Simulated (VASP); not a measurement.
# Y2C (R-3m) in VASP: a series of runs

Y2C is run at these levels: PBEsol; tasks: single point, relaxation of cell and atoms.

Program: VASP 6.6.1. These are calculated values, not measurements. Logs are shortened: lines on timing, memory, paths and dates and some standing lists are left out, and cuts for length are marked.

**1. The cell of the first run**

It takes space group R-3m (No. 166, trigonal). The conventional cell has a = 3.563 Å, b = 3.563 Å, c = 18.264 Å, α = 90.00°, β = 90.00°, γ = 120.00°. Y (site symmetry 3m) has 3 C at 2.45 Å within 3.2 Å. Within 3.2 Å of C (site symmetry -3m) lie 6 Y at 2.45 Å.

**2. Single point, PBEsol**

File INCAR:

```
SYSTEM = Y2C
ALGO = Normal ; EDIFF = 1E-7
ENCUT = 520 ; GGA = PS
ISIF = 2 ; ISMEAR = 0
LASPH = .True. ; LCHARG = .False.
LREAL = .False. ; LWAVE = .False.
NBANDS = 20 ; NELM = 60
PREC = Accurate ; SIGMA = 0.05
```

File KPOINTS:

```
k-points
0
Gamma
  12 12 12
  0 0 0
```

File POSCAR:

```
Y2C
1.0
    1.7812609078      1.0284114646      6.0879393922
   -1.7812609078      1.0284114646      6.0879393922
    0.0000000000     -2.0568229292      6.0879393922
Y C
2 1
Direct
    0.2601395683      0.2601395683      0.2601395683
    0.7398604317      0.7398604317      0.7398604317
    0.0000000000      0.0000000000      0.0000000000
```

Potentials or basis: VASP PAW PBE potentials, release 64 (Y_sv, C).

Run with:

```console
cat potpaw_PBE.64/Y_sv/POTCAR potpaw_PBE.64/C/POTCAR > POTCAR
mpirun -np 1 vasp_std > vasp.out
```

OUTCAR:

```text
SYSTEM = Y2C
   EDIFF = 1E-7
   ENCUT = 520
   GGA = PS
   ISIF = 2
   ISMEAR = 0
   LASPH = .True.
   LREAL = .False.
   NELM = 60
   PREC = Accurate

 ion  position               nearest neighbor table
   1  0.260  0.260  0.260-   3 2.45   3 2.45   3 2.45   2 3.37   2 3.37   2 3.37   2 3.99   2 3.99
                             2 3.99
   2  0.740  0.740  0.740-   3 2.45   3 2.45   3 2.45   1 3.37   1 3.37   1 3.37   1 3.99   1 3.99
                             1 3.99
   3  0.000  0.000  0.000-   2 2.45   1 2.45   2 2.45   2 2.45   1 2.45   1 2.45

  LATTYP: Found a trigonal (rhomboedric) cell.
 ALAT       =     6.4260039375
 COS(alpha) =     0.8463250450

  Lattice vectors:

 A1 = (   1.7812609078,   1.0284114646,   6.0879393922)
 A2 = (  -1.7812609078,   1.0284114646,   6.0879393922)
 A3 = (   0.0000000000,  -2.0568229292,   6.0879393922)

Analysis of symmetry for initial positions (statically):
=====================================================================
 Subroutine PRICEL returns:
 Original cell was already a primitive cell.

 Routine SETGRP: Setting up the symmetry group for a
 trigonal (rhombohedral) supercell.

 Subroutine GETGRP returns: Found 12 space group operations
 (whereof 12 operations were pure point group operations)
 out of a pool of 12 trial point group operations.

The static configuration has the point symmetry D_3d.

Analysis of symmetry for dynamics (positions and initial velocities):
=====================================================================
 Subroutine PRICEL returns:
 Original cell was already a primitive cell.

 Routine SETGRP: Setting up the symmetry group for a
 trigonal (rhombohedral) supercell.

 Subroutine GETGRP returns: Found 12 space group operations
 (whereof 12 operations were pure point group operations)
 out of a pool of 12 trial point group operations.

The dynamic configuration has the point symmetry D_3d.

 Subroutine INISYM returns: Found 12 space group operations
 (whereof 12 operations are pure point group operations),
 and found     1 'primitive' translations

----------------------------------------------------------------------------------------

                                     Primitive cell

  volume of cell :      66.9138

  direct lattice vectors                    reciprocal lattice vectors
[... 85 lines left out ...]
   LSORBIT =      F    spin-orbit coupling
   LASPH  =      T    aspherical Exc in radial PAW
   ENCUT  =  520.0 eV  38.22 Ry    6.18 a.u.  11.95 11.95 11.95*2*pi/ulx,y,z
   NELM   =     60;   NELMIN=  2; NELMDL= -5     # of ELM steps
   EDIFF  = 0.1E-06   stopping-criterion for ELM
   LREAL  =      F    real-space projection
   EDIFFG = 0.1E-05   stopping-criterion for IOM
   NSW    =      0    number of steps for IOM
   IBRION =     -1    ionic relax: 0-MD 1-quasi-New 2-CG
   NFREE  =      0    steps in history (QN), initial steepest desc. (CG)
   ISIF   =      2    stress and relaxation
   ISYM   =      2    0-nonsym 1-usesym 2-fastsym
   POTIM  = 0.5000    time-step for ionic-motion
   TEBEG  =    0.0;   TEEND  =   0.0 temperature during run
   PSTRESS=    0.0 pullay stress
   NELECT =      26.0000    total number of electrons
   NUPDOWN=      -1.0000    fix difference up-down
   EMIN   =  10.00;   EMAX   =-10.00  energy-range for DOS
   EFERMI =   0.00;   METHOD = LEGACY
   ISMEAR =     0;   SIGMA  =   0.05  broadening in eV -4-tet -1-fermi 0-gaus
   EFERMI_NEDOS =   21; number of points for ismear=-14 and -15
   IALGO  =     38    algorithm
   IMIX   =      4    mixing-type and parameters
     AMIX     =   0.40;   BMIX     =  1.00
     AMIX_MAG =   1.60;   BMIX_MAG =  1.00
  volume/ion in A,a.u.               =      22.30       150.52
  Fermi-wavevector in a.u.,A,eV,Ry     =   1.194613  2.257491 19.416881  1.427100
  Thomas-Fermi vector in A             =   2.330599
   LORBIT       =      0    0 simple, 1 ext, 2 COOP (PROOUT), +10 PAW based schemes
   GGA     = PS    functional components
   LHFCALC =     F    Hartree Fock is set to
   AEXX    =    0.0000 exact exchange contribution
   IVDW    =     0    specifies the selected vdW correction
   LEPSILON=     F    determine dielectric tensor
   LRPA    =     F    only Hartree local field effects (RPA)
 non-spin polarized calculation
 Gauss-broadening in eV      SIGMA  =   0.05
  energy-cutoff  :      520.00
  volume of cell :       66.91
 maximum number of plane-waves:      1840
   NGX = 23   NGY = 23   NGZ = 23

 number of electron      26.0000001 magnetization

 Free energy of the ion-electron system (eV)
  ---------------------------------------------------
  ext. energy  EPLUGINS =         0.00000000
  ---------------------------------------------------
  free energy    TOTEN  =       -24.27353313 eV

  energy without entropy =      -24.26892423  energy(sigma->0) =      -24.27122868

 E-fermi :   3.3301     XC(G=0): -10.0314

 val. band max:        3.3283445597   @ k =  -0.4167   0.1667   0.0833
 cond. band min:       3.3307675909   @ k =  -0.3333   0.3333   0.2500
 fundamental gap:      0.0024230313
 Fermi energy:         3.3301439075

 k-point     1 :       0.0000    0.0000    0.0000
  band No.  band energies     occupation
      1     -38.5244      2.00000
      2     -38.4411      2.00000
      3     -18.9519      2.00000
      4     -18.3551      2.00000
      5     -18.3551      2.00000
      6     -18.2786      2.00000
[... 541 lines left out ...]
     19       8.3430      0.00000
     20       8.8899      0.00000

 [... further k-points ...]

------------------------ aborting loop because EDIFF is reached ----------------------------------------

  FORCE on cell =-STRESS in cart. coord.  units (eV):
  Direction    XX          YY          ZZ          XY          YZ          ZX
  --------------------------------------------------------------------------------------
  -------------------------------------------------------------------------------------
  Total       -0.0423450     -0.0423450     -0.0302607      0.0000000      0.0000000      0.0000000
  in kB       -1.0139045     -1.0139045     -0.7245578      0.0000000      0.0000000      0.0000000
  external PRESSURE =      -0.9174556 kB  Pullay stress =       0.0000000 kB

 VOLUME and BASIS-vectors are now :
 -----------------------------------------------------------------------------
  energy-cutoff  :      520.00
  volume of cell :       66.91
      direct lattice vectors                 reciprocal lattice vectors
     1.781260908  1.028411465  6.087939392     0.280700035  0.162062241  0.054753064
    -1.781260908  1.028411465  6.087939392    -0.280700035  0.162062241  0.054753064
     0.000000000 -2.056822929  6.087939392     0.000000000 -0.324124482  0.054753064

 POSITION                                       TOTAL-FORCE (eV/Angst)
 -----------------------------------------------------------------------------------
      0.00000      0.00000      4.75114         0.000000     -0.000000      0.002525
      0.00000      0.00000     13.51268         0.000000      0.000000     -0.002525
      0.00000      0.00000      0.00000         0.000000     -0.000000     -0.000000
 -----------------------------------------------------------------------------------
    total drift:                                0.000000     -0.000000      0.000000

  FREE ENERGIE OF THE ION-ELECTRON SYSTEM (eV)
  ---------------------------------------------------
  free  energy   TOTEN  =       -24.2735331313 eV

  energy  without entropy=      -24.2689242257  energy(sigma->0) =      -24.27122868
```

OSZICAR:

```text
N       E                     dE             d eps       ncg     rms          rms(c)
DAV:   1     0.109175309699E+03    0.10918E+03   -0.13319E+04  7560   0.126E+03
DAV:   2    -0.199369556741E+02   -0.12911E+03   -0.12557E+03  9584   0.281E+02
DAV:   3    -0.297377454907E+02   -0.98008E+01   -0.97165E+01 12468   0.530E+01
DAV:   4    -0.301387681821E+02   -0.40102E+00   -0.39889E+00 10436   0.979E+00
DAV:   5    -0.301468587026E+02   -0.80905E-02   -0.80884E-02 10908   0.129E+00    0.434E+01
DAV:   6    -0.244257697224E+02    0.57211E+01   -0.42795E+01  8436   0.244E+01    0.357E+01
DAV:   7    -0.242898760146E+02    0.13589E+00   -0.27200E+00  9488   0.744E+00    0.217E+01
DAV:   8    -0.242840216850E+02    0.58543E-02   -0.33013E-01 10276   0.346E+00    0.321E+00
DAV:   9    -0.242746916492E+02    0.93300E-02   -0.10500E-01  9532   0.146E+00    0.109E+00
DAV:  10    -0.242735669995E+02    0.11246E-02   -0.81411E-03  9468   0.492E-01    0.338E-01
DAV:  11    -0.242735494658E+02    0.17534E-04   -0.64378E-04 11064   0.167E-01    0.111E-01
DAV:  12    -0.242735346523E+02    0.14814E-04   -0.27238E-04 11308   0.848E-02    0.195E-02
DAV:  13    -0.242735337069E+02    0.94538E-06   -0.17052E-05  9576   0.204E-02    0.188E-02
DAV:  14    -0.242735328174E+02    0.88955E-06   -0.31437E-06  9144   0.122E-02    0.598E-03
DAV:  15    -0.242735330816E+02   -0.26425E-06   -0.33735E-07  7572   0.432E-03    0.143E-03
DAV:  16    -0.242735331313E+02   -0.49615E-07   -0.43528E-08  5676   0.147E-03
   1 F= -.24273533E+02 E0= -.24271229E+02  d E =-.460891E-02
```

Run time: 8.2 min. Hardware: 1 thread of Intel Xeon Platinum 8259CL at 2.50GHz (Skylake/Cascade Lake), shared host; peak memory 0.51 GiB.

What came out:

* Free energy: -24.2735 eV
* Pressure: -0.1 GPa
* Band gap on the k mesh: zero (bands 13 and 14 overlap by 0.41 eV)

Forces in eV/Å, atoms in the order of the input:
```
Y    0.000  0.000  0.003
Y    0.000  0.000 -0.003
C    0.000  0.000  0.000
```

Caveat: the PAW data sets were made with another functional, which shifts forces and pressure a little.

**3. Relaxation of cell and atoms, PBEsol**

This run uses another cell than the first one, of 22.94 Å³/atom.

File INCAR:

```
SYSTEM = Y2C
PREC = Accurate
ENCUT = 600
EDIFF = 1E-7
ISMEAR = 0
SIGMA = 0.05
LREAL = .FALSE.
LASPH = .TRUE.
NELM = 100
ALGO = Normal
ISIF = 3
LWAVE = .FALSE.
LCHARG = .FALSE.
GGA = PS
IBRION = 2
NSW = 80
EDIFFG = -0.01
```

File KPOINTS:

```
Automatic mesh
0
G
  12 12 12
  0 0 0
```

File POSCAR:

```
Y2C
1.0
    1.8184406075      1.0498771742      6.0078938339
   -1.8184406075      1.0498771742      6.0078938339
    0.0000000000     -2.0997543485      6.0078938339
Y C
2 1
Direct
    0.2579300000      0.2579300000      0.2579300000
    0.7420700000      0.7420700000      0.7420700000
    0.0000000000      0.0000000000      0.0000000000
```

Potentials or basis: VASP PAW PBE potentials, release 64 (Y_sv, C).

Run with:

```console
cat potpaw_PBE.64/Y_sv/POTCAR potpaw_PBE.64/C/POTCAR > POTCAR
mpirun -np 1 vasp_std > vasp.out
```

Run time: 1.5 h. Hardware: 1 thread of Intel Xeon Platinum 8259CL at 2.50GHz (Skylake/Cascade Lake), shared host; peak memory 0.69 GiB.

The run converged. Its results:

- Free energy: -24.2747 eV
- Relaxed volume: 22.27 Å³/atom
- Relaxed cell: a = 6.422 Å, b = 6.422 Å, c = 6.422 Å, α = 32.19°, β = 32.19°, γ = 32.19°
- Space group after relaxing (to 0.1 Å): R-3m (No. 166)
- Energy gained by relaxing: 19.2 meV/atom
- Ionic steps: 10
- Pressure after relaxing: 0.0 GPa
- Band gap on the k mesh: zero (bands 13 and 14 overlap by 0.41 eV)

The path:
| step | energy change (eV) | largest force (eV/Å) | pressure (GPa) | volume (Å³) |
| --- | --- | --- | --- | --- |
| 1 | 0.0000 | 0.6016 | -3.65 | 68.82 |
| 2 | -0.0186 | 0.3981 | 3.94 | 63.73 |
| 3 | -0.0471 | 0.0664 | 0.38 | 65.89 |
| 4 | -0.0539 | 0.1223 | 0.28 | 66.05 |
| 5 | -0.0549 | 0.1565 | 0.22 | 66.14 |
| 6 | -0.0571 | 0.0587 | 0.13 | 66.50 |
| 7 | -0.0576 | 0.0072 | 0.07 | 66.74 |
| 8 | -0.0576 | 0.0105 | 0.06 | 66.75 |
| 9 | -0.0576 | 0.0105 | -0.09 | 66.87 |
| 10 | -0.0576 | 0.0017 | 0.00 | 66.80 |

Final structure:
```
Y C
1.0
     1.78024    1.02782    6.08449
    -1.78024    1.02782    6.08449
     0.00000   -2.05565    6.08449
Y C
2 1
Direct
  0.26011 0.26011 0.26011
  0.73989 0.73989 0.73989
  0.00000 0.00000 0.00000
```

Levels at points of the mesh, in eV from the Fermi level:
```csv
k point,band 11,band 12,band 13,band 14,band 15,band 16
"(0.00, 0.00, 0.00)",-1.95,-1.37,-1.37,2.09,2.16,2.16
"(0.50, 0.00, 0.00)",-1.58,-1.17,-0.35,-0.04,0.87,3.54
"(0.50, 0.50, 0.00)",-1.46,-1.27,-0.52,-0.02,1.41,3.67
"(0.50, 0.50, 0.50)",-1.32,-1.32,-0.77,0.94,2.33,2.33
```

Caveat: the PAW data sets were made with another functional, which shifts forces and pressure a little.
